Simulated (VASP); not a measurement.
# LaSi3Ir: cell size against the level of theory, part 2 of 3

How close do the usual functionals, with and without dispersion, come to the cell of LaSi3Ir? The start is a cell from a database of measured crystal structures.

VASP 6.6.1, plane waves and PAW; the level of theory is named at each step.

Still holding for the runs below: The k-mesh is coarse for a metal.

So far. Step 2 (Relaxation with LDA): It ends with a largest force of 0.008 eV/Å and a pressure of 0.03 GPa. The volume lies -2.3 % from that of the database's start, which holds the thermal and zero-point expansion of its experiment. The conventional cell has a = 4.239 and c = 9.779 Å.

## Step 3: Relaxation with PBEsol

This step: PBEsol; plane waves and PAW (La, Si, Ir) (VASP 6.6.1).

PBEsol restores the gradient expansion of exchange and is tuned for the cells of solids.

INCAR

```
SYSTEM = LaSi3Ir
PREC = Accurate
ENCUT = 520
EDIFF = 1E-06
NELM = 100
ISMEAR = -1
SIGMA = 0.05
LREAL = .FALSE.
ALGO = Normal
GGA = PS
NBANDS = 22
LASPH = .TRUE.
LORBIT = 11
LWAVE = .FALSE.
LCHARG = .FALSE.
KPAR = 4
IBRION = 2
NSW = 60
ISIF = 3
EDIFFG = -0.01
```

POSCAR

```
LaSi3Ir
1.0
   -2.1390000000      2.1390000000      4.9150000000
    2.1390000000     -2.1390000000      4.9150000000
    2.1390000000      2.1390000000     -4.9150000000
La Si Ir
1 3 1
Direct
    0.0000000000      0.0000000000      0.0000000000
    0.7615000000      0.2615000000      0.5000000000
    0.2615000000      0.7615000000      0.5000000000
    0.4112000000      0.4112000000      0.0000000000
    0.6553000000      0.6553000000      0.0000000000
```

KPOINTS

```
Automatic mesh
0
Gamma
6 6 6
0 0 0
```

Potentials, in the order of the species: La, Si and Ir (PBE family, release 64).

Launch:

```sh
$ mpirun -np 4 vasp_std
```

The log of the run:

```text
[banner, memory and clock lines left out]
running    4 mpi-ranks, on    1 nodes
 distrk:  each k-point on    1 cores,    4 groups
 distr:  one band on    1 cores,    1 groups

 POSCAR found type information on POSCAR LaSiIr
 POSCAR found :  3 types and       5 ions
 [... a notice as in an earlier step ...]

 LDA part: xc-table for (Slater+PW92), standard interpolation
 POSCAR, INCAR and KPOINTS ok, starting setup
 FFT: planning ... GRIDC
 FFT: planning ... GRID_SOFT
 FFT: planning ... GRID
 WAVECAR not read
 entering main loop
       N       E                     dE             d eps       ncg     rms          rms(c)
DAV:   1     0.232924680052E+03    0.23292E+03   -0.12143E+04  1328   0.182E+03
DAV:   2     0.136187307987E+02   -0.21931E+03   -0.19384E+03  1568   0.305E+02
DAV:   3    -0.345804845068E+02   -0.48199E+02   -0.44819E+02  1940   0.133E+02
DAV:   4    -0.379356732913E+02   -0.33552E+01   -0.30496E+01  2388   0.379E+01
DAV:   5    -0.381603888996E+02   -0.22472E+00   -0.21849E+00  1972   0.897E+00    0.165E+01
DAV:   6    -0.375058655000E+02    0.65452E+00   -0.12724E+01  2272   0.280E+01    0.463E+00
DAV:   7    -0.370687988855E+02    0.43707E+00   -0.42133E+00  2264   0.186E+01    0.442E+00
DAV:   8    -0.370026884367E+02    0.66110E-01   -0.38452E-01  2080   0.475E+00    0.886E-01
DAV:   9    -0.369920918032E+02    0.10597E-01   -0.12030E-01  2304   0.295E+00    0.434E-01
DAV:  10    -0.369909911741E+02    0.11006E-02   -0.13663E-02  2032   0.105E+00    0.116E-01
DAV:  11    -0.369913206626E+02   -0.32949E-03   -0.22783E-03  2354   0.394E-01    0.817E-02
DAV:  12    -0.369914971789E+02   -0.17652E-03   -0.65817E-04  2096   0.154E-01    0.349E-02
DAV:  13    -0.369915230161E+02   -0.25837E-04   -0.13384E-04  2406   0.657E-02    0.212E-02
DAV:  14    -0.369915443912E+02   -0.21375E-04   -0.11182E-04  1948   0.665E-02    0.883E-03
DAV:  15    -0.369915452967E+02   -0.90551E-06   -0.14272E-05  2356   0.354E-02    0.711E-03
DAV:  16    -0.369915471319E+02   -0.18352E-05   -0.15738E-05  1740   0.251E-02    0.110E-03
DAV:  17    -0.369915471780E+02   -0.46158E-07   -0.10467E-06  1454   0.108E-02
   1 F= -.36991547E+02 E0= -.36983329E+02  d E =-.369915E+02
 curvature:   0.00 expect dE= 0.000E+00 dE for cont linesearch  0.000E+00
 trial: gam= 0.00000 g(F)=  0.107E-01 g(S)=  0.220E-01 ort = 0.000E+00 (trialstep = 0.100E+01)
 search vector abs. value=  0.327E-01
 bond charge predicted
       N       E                     dE             d eps       ncg     rms          rms(c)
DAV:   1    -0.370844329874E+02   -0.92886E-01   -0.41715E+00  1898   0.187E+01    0.293E+00
DAV:   2    -0.370174475640E+02    0.66985E-01   -0.75112E-01  1946   0.105E+01    0.107E+00
DAV:   3    -0.369980159256E+02    0.19432E-01   -0.10593E-01  2232   0.377E+00    0.373E-01
DAV:   4    -0.369943555729E+02    0.36604E-02   -0.20880E-02  2184   0.110E+00    0.121E-01
DAV:   5    -0.369942488399E+02    0.10673E-03   -0.44572E-03  2444   0.656E-01    0.134E-01
DAV:   6    -0.369942016970E+02    0.47143E-04   -0.10743E-03  2176   0.294E-01    0.361E-02
DAV:   7    -0.369942316912E+02   -0.29994E-04   -0.17039E-04  2538   0.915E-02    0.281E-02
DAV:   8    -0.369942514363E+02   -0.19745E-04   -0.54162E-05  2160   0.471E-02    0.852E-03
DAV:   9    -0.369942524182E+02   -0.98189E-06   -0.11812E-05  2310   0.254E-02    0.716E-03
DAV:  10    -0.369942547637E+02   -0.23455E-05   -0.77706E-06  1700   0.185E-02    0.245E-03
DAV:  11    -0.369942546387E+02    0.12506E-06   -0.80950E-07  1210   0.117E-02
   2 F= -.36994255E+02 E0= -.36986339E+02  d E =-.270746E-02
[...]
3 F= -.37000627E+02 E0= -.36992541E+02  d E =-.907952E-02
[...]
4 F= -.37002565E+02 E0= -.36994530E+02  d E =-.193808E-02
[...]
5 F= -.37002573E+02 E0= -.36994536E+02  d E =-.194652E-02
[...]
6 F= -.37003017E+02 E0= -.36995046E+02  d E =-.443924E-03
[...]
7 F= -.37003035E+02 E0= -.36995079E+02  d E =-.461976E-03
[...]
8 F= -.37003077E+02 E0= -.36995114E+02  d E =-.419301E-04
 trial-energy change:   -0.000042  1 .order   -0.000043   -0.000050   -0.000036
 step:   3.4333(harm=  3.4333)  dis= 0.00368  next Energy=   -37.003126 (dE=-0.911E-04)
 bond charge predicted
       N       E                     dE             d eps       ncg     rms          rms(c)
DAV:   1    -0.370030527001E+02    0.24715E-04   -0.22925E-02  1796   0.114E+00    0.443E-02
DAV:   2    -0.370031110194E+02   -0.58319E-04   -0.11984E-03  1926   0.276E-01    0.221E-02
DAV:   3    -0.370031108195E+02    0.19995E-06   -0.92506E-05  2496   0.944E-02    0.123E-02
DAV:   4    -0.370031091885E+02    0.16309E-05   -0.75995E-06  2056   0.252E-02    0.677E-03
DAV:   5    -0.370031089286E+02    0.25998E-06   -0.11638E-06  1194   0.108E-02
   9 F= -.37003109E+02 E0= -.36995129E+02  d E =-.737378E-04
 curvature:  -1.85 expect dE=-0.737E-05 dE for cont linesearch -0.163E-05
 trial: gam= 0.00000 g(F)=  0.164E-05 g(S)=  0.235E-05 ort =-0.709E-05 (trialstep = 0.144E+01)
 search vector abs. value=  0.399E-05
 reached required accuracy - stopping structural energy minimisation
```

The job ended after 3.8 min (4 MPI ranks of AMD EPYC 7R43, shared host; peak memory 1.6 GiB; 15 min of CPU time).

OUTCAR, selected parts (step 3):

```text
The static configuration has the point symmetry C_4v.

 Found     30 irreducible k-points:

   NELECT =      32.0000    total number of electrons

 E-fermi :   9.6612

 k-point     1 :       0.0000    0.0000    0.0000
  band No.  band energies     occupation
    ...
     13       6.7861      2.00000
     14       7.9139      2.00000
     15       7.9139      2.00000
     16       9.7038      0.59846
     17       9.7038      0.59846
     18      10.8023      0.00000
     19      11.5526      0.00000
     20      11.8530      0.00000
     21      12.0174      0.00000
     22      12.0174      0.00000

 k-point     2 :       0.1667    0.0000   -0.0000
  band No.  band energies     occupation
    ...
     13       6.8581      2.00000
     14       7.9764      2.00000
     15       8.0858      2.00000
     16       8.9125      2.00000
     17       9.1993      1.99981
     18      10.8608      0.00000
     19      11.6826      0.00000
     20      11.9399      0.00000
     21      12.0273      0.00000
     22      12.0795      0.00000

  Total       -0.0074294     -0.0074294     -0.0115346      0.0000000      0.0000000      0.0000000
  in kB       -0.1339473     -0.1339473     -0.2079614      0.0000000      0.0000000      0.0000000
  external PRESSURE =      -0.1586186 kB  Pullay stress =       0.0000000 kB

  energy-cutoff  :      520.00
  volume of cell :       88.86
      direct lattice vectors                 reciprocal lattice vectors
    -2.126961418  2.126961418  4.910778549     0.000000000  0.235077137  0.101816849
     2.126961418 -2.126961418  4.910778549     0.235077137  0.000000000  0.101816849
     2.126961418  2.126961418 -4.910778549     0.235077137  0.235077137  0.000000000

 POSITION                                       TOTAL-FORCE (eV/Angst)
 -----------------------------------------------------------------------------------
      0.00000      0.00000      9.80966        -0.000000     -0.000000     -0.000461
      0.00000      2.12696      2.57655        -0.000000     -0.000000      0.002119
      2.12696      0.00000      2.57655        -0.000000     -0.000000      0.002119
      0.00000      0.00000      4.05246         0.000000      0.000000     -0.004855
      0.00000      0.00000      6.41770        -0.000000     -0.000000      0.001077
 -----------------------------------------------------------------------------------
    total drift:                               -0.000000     -0.000000     -0.000095

  FREE ENERGIE OF THE ION-ELECTRON SYSTEM (eV)
  ---------------------------------------------------
  free  energy   TOTEN  =       -37.0031089286 eV

  energy  without entropy=      -36.9871494283  energy(sigma->0) =      -36.99512918

 total charge
# of ion       s       p       d       f       tot
--------------------------------------------------
    1        2.028   5.629   0.777   0.177   8.611
    2        0.770   0.838   0.000   0.000   1.608
    3        0.770   0.838   0.000   0.000   1.608
    4        0.771   0.879   0.000   0.000   1.649
    5        0.726   0.784   7.257   0.000   8.766
--------------------------------------------------
tot          5.064   8.967   8.034   0.177  22.243

[... 8 parts as in an earlier step ...]

[... 5 further parts left out ...]
```

CONTCAR:

```
LaSi3Ir
   1.00000000000000
    -2.1269614179928253    2.1269614179928253    4.9107785492062153
     2.1269614179928253   -2.1269614179928253    4.9107785492062153
     2.1269614179928253    2.1269614179928253   -4.9107785492062153
  La              Si              Ir
     1     3     1
Direct
     0.9987889048931596    0.9987889048931596    0.0000000000000000
     0.7623361325759545    0.2623361325759545    0.5000000000000000
     0.2623361325759545    0.7623361325759545    0.5000000000000000
     0.4126083629222774    0.4126083629222774    0.0000000000000000
     0.6534304670326480    0.6534304670326480    0.0000000000000000
```

The PAW data sets were made with PBE, which is usual practice but a small mismatch for other functionals.

Step by step:

| step | energy less that of the first step (eV) | largest force (eV/Å) | pressure (GPa) | volume (Å³) |
| --- | --- | --- | --- | --- |
| 1 | 0.0000 | 0.3535 | -1.54 | 89.95 |
| 2 | -0.0027 | 0.1352 | 2.02 | 87.72 |
| 3 | -0.0091 | 0.1981 | 0.34 | 88.72 |
| 4 | -0.0110 | 0.0531 | -0.09 | 88.90 |
| 5 | -0.0110 | 0.0384 | -0.07 | 88.89 |
| 6 | -0.0115 | 0.0222 | -0.01 | 88.82 |
| 7 | -0.0115 | 0.0225 | 0.01 | 88.81 |
| 8 | -0.0115 | 0.0158 | 0.01 | 88.82 |
| 9 | -0.0116 | 0.0049 | -0.02 | 88.86 |

| conventional cell, symmetrised | before | after | change |
| --- | --- | --- | --- |
| a (Å) | 4.278 | 4.254 | -0.6 % |
| b (Å) | 4.278 | 4.254 | -0.6 % |
| c (Å) | 9.830 | 9.822 | -0.1 % |
| volume (Å³/atom) | 17.99 | 17.77 | -1.2 % |

The atoms that moved most (Å, as changes of fractional coordinates times the final cell):

| atom | dx | dy | dz | length |
| --- | --- | --- | --- | --- |
| Ir5 | 0.000 | 0.000 | -0.018 | 0.018 |
| Si4 | 0.000 | 0.000 | 0.014 | 0.014 |
| La1 | 0.000 | 0.000 | -0.012 | 0.012 |
| Si2 | 0.000 | 0.000 | 0.008 | 0.008 |
| Si3 | 0.000 | 0.000 | 0.008 | 0.008 |

The relaxed structure:

```xyz
5
Lattice="-2.1270 2.1270 4.9108 2.1270 -2.1270 4.9108 2.1270 2.1270 -4.9108" Properties=species:S:1:pos:R:3 pbc="T T T"
La    0.0000    0.0000   -0.0119
Si    0.0000    2.1270    2.5765
Si    2.1270    0.0000    2.5765
Si    0.0000    0.0000    4.0525
Ir    0.0000    0.0000    6.4177
```

Numbers from this step:

```yaml
free_energy_toten: -37.00 eV
energy_at_zero_smearing: -37.00 eV
fermi_energy: 9.661 eV
pressure: -0.01586 GPa
scf_cycles_over_all_ionic_steps: 66
```

It ends at 17.77 Å³/atom, -1.2 % from the start, with -0.02 GPa left. The conventional cell has a = 4.254 and c = 9.822 Å.

## Step 4: Relaxation with r2SCAN

This step: r2SCAN; plane waves and PAW (La, Si, Ir) (VASP 6.6.1).

r2SCAN adds the kinetic-energy density, costs more than a GGA and is run with LASPH.

INCAR, as its differences from that of step 3:

```diff
@@ -9,5 +9,5 @@
 ALGO = Normal
-GGA = PS
+METAGGA = R2SCAN
+LASPH = .TRUE.
 NBANDS = 22
-LASPH = .TRUE.
 LORBIT = 11
```

POSCAR is that of step 3.

KPOINTS is that of step 3.

Launch:

```sh
$ mpirun -np 4 vasp_std
```

The log of the run:

```text
[banner, memory and clock lines left out]
running    4 mpi-ranks, on    1 nodes
[...]
[... a notice as in an earlier step ...]

 LDA part: xc-table for (None), standard interpolation
 POSCAR, INCAR and KPOINTS ok, starting setup
[...]
entering main loop
       N       E                     dE             d eps       ncg     rms          rms(c)
DAV:   1     0.163913890933E+03    0.16391E+03   -0.12609E+04  1328   0.188E+03
DAV:   2    -0.656954277727E+02   -0.22961E+03   -0.20273E+03  1552   0.316E+02
DAV:   3    -0.117034876378E+03   -0.51339E+02   -0.47916E+02  1988   0.140E+02
DAV:   4    -0.120338445207E+03   -0.33036E+01   -0.31577E+01  2440   0.397E+01
[...]
DAV:  17    -0.112924865069E+03   -0.14136E-04   -0.11168E-04  1888   0.939E-02    0.102E-02
DAV:  18    -0.112924850518E+03    0.14551E-04   -0.94343E-05  1888   0.901E-02    0.231E-03
DAV:  19    -0.112924851083E+03   -0.56489E-06   -0.83105E-06  2244   0.154E-02
   1 F= -.11292485E+03 E0= -.11291752E+03  d E =-.112925E+03
[... from here on, the cycles between the ionic steps are left out ...]
   2 F= -.11292519E+03 E0= -.11291782E+03  d E =-.338555E-03
   3 F= -.11293076E+03 E0= -.11292341E+03  d E =-.590722E-02
   4 F= -.11293206E+03 E0= -.11292484E+03  d E =-.129896E-02
   5 F= -.11293206E+03 E0= -.11292485E+03  d E =-.130505E-02
   6 F= -.11293249E+03 E0= -.11292529E+03  d E =-.431503E-03
   7 F= -.11293255E+03 E0= -.11292534E+03  d E =-.484478E-03
   8 F= -.11293251E+03 E0= -.11292530E+03  d E =-.444030E-03
   9 F= -.11293256E+03 E0= -.11292536E+03  d E =-.497472E-03
  10 F= -.11293256E+03 E0= -.11292535E+03  d E =-.497393E-03
  11 F= -.11293265E+03 E0= -.11292543E+03  d E =-.932599E-04
  12 F= -.11293267E+03 E0= -.11292544E+03  d E =-.108949E-03
  13 F= -.11293271E+03 E0= -.11292547E+03  d E =-.147982E-03
  14 F= -.11293271E+03 E0= -.11292548E+03  d E =-.150502E-03
  15 F= -.11293270E+03 E0= -.11292546E+03  d E =0.121674E-04
  16 F= -.11293273E+03 E0= -.11292549E+03  d E =-.146797E-04
[...]
reached required accuracy - stopping structural energy minimisation
```

Wall time 28 min (4 MPI ranks); peak memory 1.6 GiB; 1.7 h of CPU time.

Parts of OUTCAR (step 4):

```text
  Total        0.0097271      0.0097271      0.0039878      0.0000000      0.0000000      0.0000000
  in kB        0.1718805      0.1718805      0.0704647      0.0000000      0.0000000      0.0000000
  external PRESSURE =       0.1380753 kB  Pullay stress =       0.0000000 kB

 POSITION                                       TOTAL-FORCE (eV/Angst)
 -----------------------------------------------------------------------------------
      0.00000      0.00000      9.86719        -0.000000     -0.000000      0.001546
      0.00000      2.14176      2.58941        -0.000000      0.000000     -0.001172
      2.14176      0.00000      2.58941         0.000000     -0.000000     -0.001172
      0.00000      0.00000      4.08231        -0.000000     -0.000000     -0.002333
      0.00000      0.00000      6.46405        -0.000000     -0.000000      0.003131
 -----------------------------------------------------------------------------------
    total drift:                               -0.000005     -0.000005     -0.002816

  FREE ENERGIE OF THE ION-ELECTRON SYSTEM (eV)
  ---------------------------------------------------
  free  energy   TOTEN  =      -112.9327259374 eV

  energy  without entropy=     -112.9182555646  energy(sigma->0) =     -112.92549075

[... 2 parts as in an earlier step ...]

[... 2 further parts left out ...]
[key lines of the parts left out:]
E-fermi :   9.5585
```

The steps of the relaxation:

| step | energy less that of the first step (eV) | largest force (eV/Å) | pressure (GPa) | volume (Å³) |
| --- | --- | --- | --- | --- |
| 1 | 0.0000 | 0.3628 | 1.21 | 89.95 |
| 2 | -0.0003 | 0.1516 | -1.72 | 91.74 |
| 3 | -0.0059 | 0.1345 | -0.31 | 90.85 |
| 4 | -0.0072 | 0.0494 | 0.04 | 90.61 |
| 5 | -0.0072 | 0.0448 | 0.06 | 90.59 |
| 6 | -0.0076 | 0.0310 | 0.05 | 90.61 |
| 7 | -0.0077 | 0.0298 | 0.04 | 90.61 |
| 8 | -0.0077 | 0.0201 | 0.02 | 90.63 |
| 9 | -0.0077 | 0.0315 | 0.03 | 90.62 |
| 10 | -0.0077 | 0.0266 | 0.03 | 90.62 |
| 11 | -0.0078 | 0.0127 | -0.03 | 90.67 |
| 12 | -0.0078 | 0.0115 | -0.04 | 90.69 |
| 13 | -0.0079 | 0.0095 | -0.08 | 90.73 |
| 14 | -0.0079 | 0.0107 | -0.06 | 90.71 |
| 15 | -0.0078 | 0.0091 | 0.12 | 90.62 |
| 16 | -0.0079 | 0.0031 | 0.01 | 90.67 |

| conventional cell, symmetrised | before | after | change |
| --- | --- | --- | --- |
| a (Å) | 4.278 | 4.284 | +0.1 % |
| b (Å) | 4.278 | 4.284 | +0.1 % |
| c (Å) | 9.830 | 9.883 | +0.5 % |
| volume (Å³/atom) | 17.99 | 18.13 | +0.8 % |

The atoms that moved most (Å, as changes of fractional coordinates times the final cell):

| atom | dx | dy | dz | length |
| --- | --- | --- | --- | --- |
| Si4 | 0.000 | 0.000 | 0.018 | 0.018 |
| La1 | 0.000 | 0.000 | -0.016 | 0.016 |
| Ir5 | 0.000 | 0.000 | -0.012 | 0.012 |

Final coordinates:

```
La Si Ir
1.0
    -2.14176    2.14176    4.94156
     2.14176   -2.14176    4.94156
     2.14176    2.14176   -4.94156
La Si Ir
1 3 1
Cartesian
  0.0000 0.0000 -0.0159
  0.0000 2.1418 2.5894
  2.1418 0.0000 2.5894
  0.0000 0.0000 4.0823
  0.0000 0.0000 6.4640
```

It ends at 18.13 Å³/atom, +0.8 % from the start, with 0.01 GPa left. The conventional cell has a = 4.284 and c = 9.883 Å.

(Part 2 of 3 ends here.)

[Lines on the potential files, build, host, timing and source positions are cut from VASP's logs without a mark.]

[Logs are printed without paths, hosts, clocks, repeated set-up lines and the standing remarks that a program may print on its own settings, such as how far it seeks lower states.]

[Hosts, paths, dates, database ids (printed as entryN), source tags and the programs' standing remarks are cut or masked in the printed files.]

[A measured line is paired with the nearest computed mode of its activity, which favours agreement.]

[In band tables of VASP the shares of atoms and orbitals are scaled to a sum of 1 inside the atoms' spheres.]
